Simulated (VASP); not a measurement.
# LiBe (Pm-3m) in VASP: notebook

Aim: see how the results for LiBe move with the level of theory and the settings. Levels: RPBE, revPBE, BLYP. Tasks: single point.

Program: VASP 6.6.1. These are calculated values, not measurements. Logs are shortened: lines on timing, memory, paths and dates and some standing lists are left out, and cuts for length are marked.

## 1. The structure

The structure is cubic, space group Pm-3m (No. 221). Conventional cell: a = 2.811 Å, b = 2.811 Å, c = 2.811 Å, α = 90.00°, β = 90.00°, γ = 90.00°. Be (site symmetry m-3m) is surrounded by 8 Li at 2.43 Å. Li (site symmetry m-3m) is surrounded by 8 Be at 2.43 Å.

The cell comes from a database or a generator and needn't be the stable form of this composition.

## 2. Single point, RPBE

The input, INCAR:

```
ALGO = Fast
EDIFF = 1E-6
ENCUT = 520
GGA = RP
ISIF = 2
ISMEAR = -1
LASPH = T
LCHARG = F
LREAL = F
LWAVE = F
NBANDS = 10
NELM = 80
PREC = Accurate
SIGMA = 0.05
```

The input, KPOINTS:

```
k-points
0
Gamma
  9 9 9
```

The input, POSCAR:

```
LiBe
1.0
    2.8111530000      0.0000000000      0.0000000000
    0.0000000000      2.8111530000      0.0000000000
    0.0000000000      0.0000000000      2.8111530000
Be Li
1 1
Direct
    0.5000000000      0.5000000000      0.5000000000
    0.0000000000      0.0000000000      0.0000000000
```

Potentials or basis: VASP PAW PBE potentials, release 64 (Be, Li_sv).

Run with:

```bash
cat potpaw_PBE.64/Be/POTCAR potpaw_PBE.64/Li_sv/POTCAR > POTCAR
mpirun -np 1 vasp_std > vasp.out
```

OUTCAR:

```text
EDIFF = 1E-6
   ENCUT = 520
   GGA = RP
   ISIF = 2
   ISMEAR = -1
   LASPH = T
   LREAL = F
   NELM = 80
   PREC = Accurate

 ion  position               nearest neighbor table
   1  0.500  0.500  0.500-   2 2.43   2 2.43   2 2.43   2 2.43   2 2.43   2 2.43   2 2.43   2 2.43

   2  0.000  0.000  0.000-   1 2.43   1 2.43   1 2.43   1 2.43   1 2.43   1 2.43   1 2.43   1 2.43

  LATTYP: Found a simple cubic cell.
 ALAT       =     2.8111530000

  Lattice vectors:

 A1 = (   2.8111530000,   0.0000000000,   0.0000000000)
 A2 = (   0.0000000000,   2.8111530000,   0.0000000000)
 A3 = (   0.0000000000,   0.0000000000,   2.8111530000)

Analysis of symmetry for initial positions (statically):
=====================================================================
 Subroutine PRICEL returns:
 Original cell was already a primitive cell.

 Routine SETGRP: Setting up the symmetry group for a
 simple cubic supercell.

 Subroutine GETGRP returns: Found 48 space group operations
 (whereof 48 operations were pure point group operations)
 out of a pool of 48 trial point group operations.

The static configuration has the point symmetry O_h .

Analysis of symmetry for dynamics (positions and initial velocities):
=====================================================================
 Subroutine PRICEL returns:
 Original cell was already a primitive cell.

 Routine SETGRP: Setting up the symmetry group for a
 simple cubic supercell.

 Subroutine GETGRP returns: Found 48 space group operations
 (whereof 48 operations were pure point group operations)
 out of a pool of 48 trial point group operations.

The dynamic configuration has the point symmetry O_h .

 Subroutine INISYM returns: Found 48 space group operations
 (whereof 48 operations are pure point group operations),
 and found     1 'primitive' translations

----------------------------------------------------------------------------------------

                                     Primitive cell

  volume of cell :      22.2154

  direct lattice vectors                    reciprocal lattice vectors
     2.811153000  0.000000000  0.000000000     0.355725925  0.000000000  0.000000000
     0.000000000  2.811153000  0.000000000     0.000000000  0.355725925  0.000000000
     0.000000000  0.000000000  2.811153000     0.000000000  0.000000000  0.355725925

  length of vectors
     2.811153000  2.811153000  2.811153000     0.355725925  0.355725925  0.355725925

  position of ions in fractional coordinates (direct lattice)
     0.500000000  0.500000000  0.500000000
     0.000000000  0.000000000  0.000000000

  ion indices of the primitive-cell ions
   primitive index   ion index
                 1           1
                 2           2

----------------------------------------------------------------------------------------

 KPOINTS: k-points

Automatic generation of k-mesh.
 Grid dimensions read from file:
 generate k-points for:    9    9    9

 Generating k-lattice:

  Cartesian coordinates                     Fractional coordinates (reciprocal lattice)
     0.039525103  0.000000000  0.000000000     0.111111111  0.000000000  0.000000000
     0.000000000  0.039525103  0.000000000     0.000000000  0.111111111  0.000000000
     0.000000000  0.000000000  0.039525103     0.000000000  0.000000000  0.111111111

  Length of vectors
     0.039525103  0.039525103  0.039525103

  Shift w.r.t. Gamma in fractional coordinates (k-lattice)
     0.000000000  0.000000000  0.000000000

 Subroutine IBZKPT returns following result:
 ===========================================

 Found     35 irreducible k-points:

 Following reciprocal coordinates:
            Coordinates               Weight
  0.000000  0.000000  0.000000      1.000000
  0.111111  0.000000  0.000000      6.000000
  0.222222  0.000000  0.000000      6.000000
  0.333333  0.000000  0.000000      6.000000
  0.444444  0.000000  0.000000      6.000000
  0.111111  0.111111  0.000000     12.000000
[... 16 lines left out ...]
  0.333333  0.333333  0.111111     24.000000
  0.444444  0.333333  0.111111     48.000000
 [... further k-points ...]
   k-points           NKPTS =     35   k-points in BZ     NKDIM =     35   number of bands    NBANDS=     10
   number of dos      NEDOS =    301   number of ions     NIONS =      2
   total plane-waves  NPLWV =  13824
   dimension x,y,z NGX =    24 NGY =   24 NGZ =   24
   dimension x,y,z NGXF=    48 NGYF=   48 NGZF=   48
   ions per type =               1   1
   NGX,Y,Z   is equivalent  to a cutoff of  14.19, 14.19, 14.19 a.u.
   NGXF,Y,Z  is equivalent  to a cutoff of  28.39, 28.39, 28.39 a.u.
 SYSTEM =  unknown system
   PREC   = accura    normal or accurate (medium, high low for compatibility)
   ISTART =      0    job   : 0-new  1-cont  2-samecut
   ICHARG =      2    charge: 1-file 2-atom 10-const
   ISPIN  =      1    spin polarized calculation?
   LNONCOLLINEAR =      F non collinear calculations
   LSORBIT =      F    spin-orbit coupling
   LASPH  =      T    aspherical Exc in radial PAW
   ENCUT  =  520.0 eV  38.22 Ry    6.18 a.u.   5.23  5.23  5.23*2*pi/ulx,y,z
   NELM   =     80;   NELMIN=  2; NELMDL= -5     # of ELM steps
   EDIFF  = 0.1E-05   stopping-criterion for ELM
   LREAL  =      F    real-space projection
   EDIFFG = 0.1E-04   stopping-criterion for IOM
   NSW    =      0    number of steps for IOM
   IBRION =     -1    ionic relax: 0-MD 1-quasi-New 2-CG
   NFREE  =      0    steps in history (QN), initial steepest desc. (CG)
   ISIF   =      2    stress and relaxation
   ISYM   =      2    0-nonsym 1-usesym 2-fastsym
   POTIM  = 0.5000    time-step for ionic-motion
   TEBEG  =    0.0;   TEEND  =   0.0 temperature during run
   PSTRESS=    0.0 pullay stress
   NELECT =       5.0000    total number of electrons
   NUPDOWN=      -1.0000    fix difference up-down
   EMIN   =  10.00;   EMAX   =-10.00  energy-range for DOS
   EFERMI =   0.00;   METHOD = LEGACY
   ISMEAR =    -1;   SIGMA  =   0.05  broadening in eV -4-tet -1-fermi 0-gaus
   EFERMI_NEDOS =   21; number of points for ismear=-14 and -15
   IALGO  =     68    algorithm
   IMIX   =      4    mixing-type and parameters
     AMIX     =   0.40;   BMIX     =  1.00
     AMIX_MAG =   1.60;   BMIX_MAG =  1.00
  volume/ion in A,a.u.               =      11.11        74.96
  Fermi-wavevector in a.u.,A,eV,Ry     =   0.995819  1.881825 13.492288  0.991655
  Thomas-Fermi vector in A             =   2.127865
   LORBIT       =      0    0 simple, 1 ext, 2 COOP (PROOUT), +10 PAW based schemes
   GGA     = RP    functional components
   LHFCALC =     F    Hartree Fock is set to
   AEXX    =    0.0000 exact exchange contribution
   IVDW    =     0    specifies the selected vdW correction
   LEPSILON=     F    determine dielectric tensor
   LRPA    =     F    only Hartree local field effects (RPA)
 non-spin polarized calculation
 RMM-DIIS sequential band-by-band and
  energy-cutoff  :      520.00
  volume of cell :       22.22
 maximum number of plane-waves:       619
 NGX is ok and might be reduce to    24
   NGX = 11   NGY = 11   NGZ = 11

 number of electron       5.0000006 magnetization

 Free energy of the ion-electron system (eV)
  ---------------------------------------------------
  ext. energy  EPLUGINS =         0.00000000
  ---------------------------------------------------
  free energy    TOTEN  =        -4.55612460 eV

  energy without entropy =       -4.54659088  energy(sigma->0) =       -4.55135774

 E-fermi :   3.0566     XC(G=0):  -9.1133

 val. band max:        3.0522093357   @ k =   0.3333   0.1111   0.1111
 cond. band min:       3.0829661538   @ k =   0.4444   0.4444   0.3333
 fundamental gap:      0.0307568181
 Fermi energy:         3.0565948546

 k-point     1 :       0.0000    0.0000    0.0000
  band No.  band energies     occupation
      1     -41.8615      2.00000
      2      -3.5485      2.00000
      3       9.2532      0.00000
      4       9.2532      0.00000
      5       9.2532      0.00000
      6      13.6373      0.00000
      7      13.6373      0.00000
      8      21.8100      0.00000
      9      23.0910      0.00000
     10      23.0910      0.00000

 k-point     2 :       0.1111    0.0000    0.0000
  band No.  band energies     occupation
      1     -41.8592      2.00000
      2      -3.3888      2.00000
      3       7.5839      0.00000
      4       9.4547      0.00000
      5       9.4547      0.00000
      6      13.8695      0.00000
      7      15.5873      0.00000
      8      21.8364      0.00000
      9      22.2379      0.00000
     10      22.2382      0.00000

 k-point     3 :       0.2222    0.0000    0.0000
  band No.  band energies     occupation
      1     -41.8535      2.00000
      2      -2.9098      2.00000
      3       5.0760      0.00000
      4      10.0434      0.00000
      5      10.0434      0.00000
      6      14.5639      0.00000
      7      18.3847      0.00000
      8      20.2092      0.00000
      9      20.2092      0.00000
     10      22.0731      0.00000

 k-point     4 :       0.3333    0.0000    0.0000
  band No.  band energies     occupation
      1     -41.8472      2.00000
      2      -2.1195      2.00000
      3       2.8261      1.98030
      4      10.9457      0.00000
      5      10.9457      0.00000
      6      15.7100      0.00000
      7      17.9902      0.00000
      8      17.9902      0.00000
      9      19.3708      0.00000
     10      21.9525      0.00000

 k-point     5 :       0.4444    0.0000    0.0000
  band No.  band energies     occupation
      1     -41.8430      2.00000
      2      -1.1227      2.00000
      3       1.0841      2.00000
      4      11.8587      0.00000
      5      11.8587      0.00000
      6      16.3479      0.00000
      7      16.3479      0.00000
      8      17.2220      0.00000
      9      19.3912      0.00000
     10      19.7513      0.00000

 k-point     6 :       0.1111    0.1111    0.0000
  band No.  band energies     occupation
      1     -41.8569      2.00000
      2      -3.2286      2.00000
      3       7.2223      0.00000
      4       8.4600      0.00000
      5       9.6548      0.00000
      6      15.0281      0.00000
      7      16.4930      0.00000
      8      21.0658      0.00000
      9      21.7464      0.00000
     10      21.8338      0.00000
[... 183 lines left out ...]
 k-point    21 :       0.3333    0.2222    0.1111
  band No.  band energies     occupation
      1     -41.8377      2.00000
      2      -1.2955      2.00000
      3       3.3099      0.01253
      4       7.3765      0.00000
      5      10.8819      0.00000
      6      13.8398      0.00000
      7      17.2765      0.00000
      8      18.9840      0.00000
      9      20.1486      0.00000
     10      22.0589      0.00000

 k-point    22 :       0.4444    0.2222    0.1111
  band No.  band energies     occupation
      1     -41.8336      2.00000
      2      -0.2599      2.00000
      3       1.6757      2.00000
      4       8.2776      0.00000
      5      11.5565      0.00000
      6      12.1162      0.00000
      7      16.0555      0.00000
      8      18.9395      0.00000
      9      20.5954      0.00000
     10      22.4860      0.00000

 k-point    23 :       0.3333    0.3333    0.1111
  band No.  band energies     occupation
      1     -41.8317      2.00000
      2      -0.4874      2.00000
      3       3.1554      0.24361
      4       6.2319      0.00000
      5      11.3274      0.00000
      6      12.0131      0.00000
      7      17.5127      0.00000
      8      17.6662      0.00000
      9      19.9751      0.00000
     10      23.6940      0.00000

 k-point    24 :       0.4444    0.3333    0.1111
  band No.  band energies     occupation
      1     -41.8277      2.00000
      2       0.5614      2.00000
      3       2.1144      2.00000
      4       6.2895      0.00000
      5      10.2786      0.00000
      6      12.3131      0.00000
      7      16.4475      0.00000
      8      17.7829      0.00000
      9      19.9231      0.00000
     10      24.1921      0.00000

 [... further k-points ...]
[... 5 lines left out ...]
  --------------------------------------------------------------------------------------
  -------------------------------------------------------------------------------------
  Total        0.3014223      0.3014223      0.3014223     -0.0000000     -0.0000000     -0.0000000
  in kB       21.7386475     21.7386475     21.7386475     -0.0000000     -0.0000000     -0.0000000
  external PRESSURE =      21.7386475 kB  Pullay stress =       0.0000000 kB

 VOLUME and BASIS-vectors are now :
 -----------------------------------------------------------------------------
  energy-cutoff  :      520.00
  volume of cell :       22.22
      direct lattice vectors                 reciprocal lattice vectors
     2.811153000  0.000000000  0.000000000     0.355725925  0.000000000  0.000000000
     0.000000000  2.811153000  0.000000000     0.000000000  0.355725925  0.000000000
     0.000000000  0.000000000  2.811153000     0.000000000  0.000000000  0.355725925

 POSITION                                       TOTAL-FORCE (eV/Angst)
 -----------------------------------------------------------------------------------
      1.40558      1.40558      1.40558         0.000000      0.000000      0.000000
      0.00000      0.00000      0.00000         0.000000      0.000000      0.000000
 -----------------------------------------------------------------------------------
    total drift:                                0.000000      0.000000      0.000000

  FREE ENERGIE OF THE ION-ELECTRON SYSTEM (eV)
  ---------------------------------------------------
  free  energy   TOTEN  =        -4.5561246038 eV

  energy  without entropy=       -4.5465908796  energy(sigma->0) =       -4.55135774
```

It took 11 s on 1 thread of Intel Xeon 8259CL, shared host; peak memory 0.13 GiB.

Results:

```yaml
Free_energy: -4.5561 eV
Band_gap_on_the_k_mesh: none (metal or under the smearing width)
```

Caveat: the cutoff is under 1.25 times the usual one of these potentials, so pressure, stress and relaxed cells hold a basis-set (Pulay) error; the PAW data sets were made with another functional, which shifts forces and pressure a little.

## 3. Single point, revPBE

The input, INCAR:

```
PREC = Accurate
ENCUT = 520
EDIFF = 1E-6
ISMEAR = -1
SIGMA = 0.05
LREAL = False
LASPH = True
NELM = 80
ALGO = Normal
ISIF = 2
LWAVE = False
LCHARG = False
GGA = RE
NBANDS = 10
```

The input, KPOINTS:

```
Automatic mesh
0
Gamma
  9 9 9
```

POSCAR is that of step 2.

Potentials or basis: VASP PAW PBE potentials, release 64 (Be, Li_sv).

Run with:

```bash
cat potpaw_PBE.64/Be/POTCAR potpaw_PBE.64/Li_sv/POTCAR > POTCAR
mpirun -np 1 vasp_std > vasp.out
```

It took 7.1 s on 1 thread of Intel Xeon 8259CL, shared host; peak memory 0.13 GiB.

The run converged. Its results:

| Item | Value |
| --- | --- |
| Free energy | -4.5866 eV |
| Band gap on the k mesh | none (metal or under the smearing width) |

Levels at points of the mesh, in eV from the Fermi level:
```
           k point  band 1  band 2  band 3  band 4  band 5  band 6
(0.00, 0.00, 0.00)  -44.86   -6.60    6.19    6.19    6.19   10.59
```

Caveat: the cutoff is under 1.25 times the usual one of these potentials, so pressure, stress and relaxed cells hold a basis-set (Pulay) error; the PAW data sets were made with another functional, which shifts forces and pressure a little.

(Part 1 of 2 ends here.)
